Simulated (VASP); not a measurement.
**RbCl: NMR shieldings**

What are the shielding tensors of RbCl? The cell is of the CsCl type, one of the forms listed for this formula, which need not be the common one. The start is a cell from a database of measured crystal structures.

Main program and level: VASP 6.6.1; LDA; plane waves and PAW (Rb_sv, Cl), in the first sound run; inputs show where later runs differ.

### Step 1. The starting structure

It takes space group Pm-3m (No. 221, cubic). The conventional cell has a = 3.740 Å, b = 3.740 Å, c = 3.740 Å, α = 90.00°, β = 90.00°, γ = 90.00°. Rb has 8 Cl at 3.24 Å nearest. Nearest to Cl lie 8 Rb at 3.24 Å. Farther neighbours and most contacts between anions are not listed.

### Step 2. Ground state

The next steps need an insulator, so the gap is checked first.

Input file INCAR:

```
SYSTEM = RbCl
PREC = Accurate
ENCUT = 400
EDIFF = 1E-07
NELM = 100
ISMEAR = 0
SIGMA = 0.01
LREAL = .FALSE.
ALGO = Normal
GGA = CA
NBANDS = 14
LORBIT = 11
LWAVE = .FALSE.
LCHARG = .FALSE.
KPAR = 4
```

Input file POSCAR:

```
RbCl
1.0
    3.7400000000      0.0000000000      0.0000000000
    0.0000000000      3.7400000000      0.0000000000
    0.0000000000      0.0000000000      3.7400000000
Rb Cl
1 1
Direct
    0.0000000000      0.0000000000      0.0000000000
    0.5000000000      0.5000000000      0.5000000000
```

Input file KPOINTS:

```
Automatic mesh
0
Gamma
5 5 5
0 0 0
```

Potentials, in the order of the species: Rb_sv and Cl (PBE family, release 64).

Launch:

```
> mpirun -np 4 vasp_std
```

Log:

```text
[banner, memory and clock lines left out]
running    4 mpi-ranks, on    1 nodes
 distrk:  each k-point on    1 cores,    4 groups
 distr:  one band on    1 cores,    1 groups

 POSCAR found type information on POSCAR RbCl
 POSCAR found :  2 types and       2 ions
|                                                                             |
|               ----> ADVICE to this user running VASP <----                  |
|                                                                             |
|     You enforced a specific xc type in the INCAR file but a different       |
|     [... a line on the potential file left out ...]
|     I HOPE YOU KNOW WHAT YOU ARE DOING!                                     |
|                                                                             |

 LDA part: xc-table for (Slater(with rela. corr.)+CA(PZ))
 , standard interpolation
 POSCAR, INCAR and KPOINTS ok, starting setup
 FFT: planning ... GRIDC
 FFT: planning ... GRID_SOFT
 FFT: planning ... GRID
 WAVECAR not read
 entering main loop
       N       E                     dE             d eps       ncg     rms          rms(c)
DAV:   1     0.628874753680E+02    0.62887E+02   -0.61637E+03   280   0.835E+02
DAV:   2    -0.433989943507E+01   -0.67227E+02   -0.64074E+02   416   0.170E+02
DAV:   3    -0.755870609117E+01   -0.32188E+01   -0.32120E+01   354   0.368E+01
DAV:   4    -0.762282758961E+01   -0.64121E-01   -0.64116E-01   394   0.557E+00
DAV:   5    -0.762350921678E+01   -0.68163E-03   -0.68162E-03   368   0.481E-01    0.358E+00
DAV:   6    -0.736367143493E+01    0.25984E+00   -0.27873E-01   328   0.353E+00    0.261E+00
DAV:   7    -0.732702810249E+01    0.36643E-01   -0.77872E-02   358   0.194E+00    0.138E+00
DAV:   8    -0.732321838741E+01    0.38097E-02   -0.12220E-02   364   0.686E-01    0.124E-01
DAV:   9    -0.732302599446E+01    0.19239E-03   -0.61485E-04   352   0.164E-01    0.691E-02
DAV:  10    -0.732303142712E+01   -0.54327E-05   -0.12222E-04   376   0.716E-02    0.172E-02
DAV:  11    -0.732303266184E+01   -0.12347E-05   -0.24773E-06   334   0.110E-02    0.695E-03
DAV:  12    -0.732303262529E+01    0.36550E-07   -0.96695E-07   334   0.777E-03
   1 F= -.73230326E+01 E0= -.73230326E+01  d E =-.280108E-68
```

The job ended after 2.6 s (4 MPI ranks of AMD EPYC 7R43, shared host; peak memory 0.35 GiB; 8 s of CPU time).

Lines that name or quote the potential files are left out of all logs, and their timing lines are given in words.

From OUTCAR (step 2):

```text
ion  position               nearest neighbor table
   1  0.000  0.000  0.000-   2 3.24   2 3.24   2 3.24   2 3.24   2 3.24   2 3.24   2 3.24   2 3.24

  LATTYP: Found a simple cubic cell.
 ALAT       =     3.7400000000

 Subroutine GETGRP returns: Found 48 space group operations
 (whereof 48 operations were pure point group operations)

The static configuration has the point symmetry O_h .

 Found     10 irreducible k-points:

   k-points           NKPTS =     10   k-points in BZ     NKDIM =     10   number of bands    NBANDS=     14

   dimension x,y,z NGX =    24 NGY =   24 NGZ =   24
   dimension x,y,z NGXF=    48 NGYF=   48 NGZF=   48

   ENCUT  =  400.0 eV  29.40 Ry    5.42 a.u.   6.10  6.10  6.10*2*pi/ulx,y,z

   NELECT =      16.0000    total number of electrons

 k-points in reciprocal lattice and weights: Automatic mesh
   0.00000000  0.00000000  0.00000000       0.008
   0.20000000  0.00000000  0.00000000       0.048
   0.40000000  0.00000000  0.00000000       0.048
   0.20000000  0.20000000  0.00000000       0.096
   0.40000000  0.20000000  0.00000000       0.192
   0.40000000  0.40000000  0.00000000       0.096
   0.20000000  0.20000000  0.20000000       0.064
   0.40000000  0.20000000  0.20000000       0.192
   0.40000000  0.40000000  0.20000000       0.192
   0.40000000  0.40000000  0.40000000       0.064

 average (electrostatic) potential at core
       1 -36.3621       2 -93.0196

 E-fermi :  -0.1196

 k-point     1 :       0.0000    0.0000    0.0000
  band No.  band energies     occupation
    ...
      4      -8.3013      2.00000
      5      -8.3013      2.00000
      6      -0.2486      2.00000
      7      -0.2486      2.00000
      8      -0.2486      2.00000
      9       5.1322      0.00000
     10       5.5565      0.00000
     11       5.5565      0.00000
     12      11.1655      0.00000
     13      11.1655      0.00000
    ...

 k-point     2 :       0.2000    0.0000    0.0000
  band No.  band energies     occupation
    ...
      4      -8.2571      2.00000
      5      -8.2571      2.00000
      6      -1.0450      2.00000
      7      -0.3271      2.00000
      8      -0.3271      2.00000
      9       5.9222      0.00000
     10       6.1869      0.00000
     11       6.6645      0.00000
     12      10.9353      0.00000
     13      10.9353      0.00000
    ...

 k-point     3 :       0.4000    0.0000    0.0000
  band No.  band energies     occupation
    ...
      4      -8.1833      2.00000
      5      -8.1833      2.00000
      6      -2.0283      2.00000
      7      -0.4608      2.00000
      8      -0.4608      2.00000
      9       6.8603      0.00000
     10       8.0882      0.00000
     11       8.5319      0.00000
     12       9.8962      0.00000
     13      10.9237      0.00000
    ...

  Total        0.3908609      0.3908609      0.3908609      0.0000000      0.0000000      0.0000000
  in kB       11.9706586     11.9706586     11.9706586      0.0000000      0.0000000      0.0000000
  external PRESSURE =      11.9706586 kB  Pullay stress =       0.0000000 kB

  energy-cutoff  :      400.00
  volume of cell :       52.31
      direct lattice vectors                 reciprocal lattice vectors
     3.740000000  0.000000000  0.000000000     0.267379679  0.000000000  0.000000000
     0.000000000  3.740000000  0.000000000     0.000000000  0.267379679  0.000000000
     0.000000000  0.000000000  3.740000000     0.000000000  0.000000000  0.267379679

 POSITION                                       TOTAL-FORCE (eV/Angst)
 -----------------------------------------------------------------------------------
      0.00000      0.00000      0.00000         0.000000      0.000000      0.000000
      1.87000      1.87000      1.87000         0.000000      0.000000      0.000000
 -----------------------------------------------------------------------------------
    total drift:                                0.000000      0.000000     -0.000000

  FREE ENERGIE OF THE ION-ELECTRON SYSTEM (eV)
  ---------------------------------------------------
  free  energy   TOTEN  =        -7.3230326253 eV

  energy  without entropy=       -7.3230326253  energy(sigma->0) =       -7.32303263

 total charge
# of ion       s       p       d       tot
------------------------------------------
    1        1.938   5.359   0.036   7.334
    2        1.574   3.519   0.000   5.093
--------------------------------------------------
tot          3.513   8.878   0.036  12.427

[... 3 further parts left out ...]
```

The gap is read on the k-mesh alone, so it is an upper bound where the band edges lie off the mesh. The PAW data sets were made with PBE, though LDA sets exist; this is a small mismatch.

A gap read on the k-mesh alone can miss the band edges.

This step gave:

```
free energy (TOTEN)            : -7.323 eV
Fermi energy                   : -0.1196 eV
pressure                       : 1.197 GPa
gap on the k-mesh              : 5.374 eV
least direct gap on the k-mesh : 5.381 eV
```

The cell has a gap of 5.37 eV on this mesh. Spin-orbit coupling is left out, which can shift or reorder these edges.

[end of part 1 of 2]

[Lines on the potential files, build, host, timing and source positions are cut from VASP's logs without a mark.]

[Logs are printed without paths, hosts, clocks, repeated set-up lines and the standing remarks that a program may print on its own settings, such as how far it seeks lower states.]

[Hosts, paths, dates, database ids (printed as entryN), source tags and the programs' standing remarks are cut or masked in the printed files.]
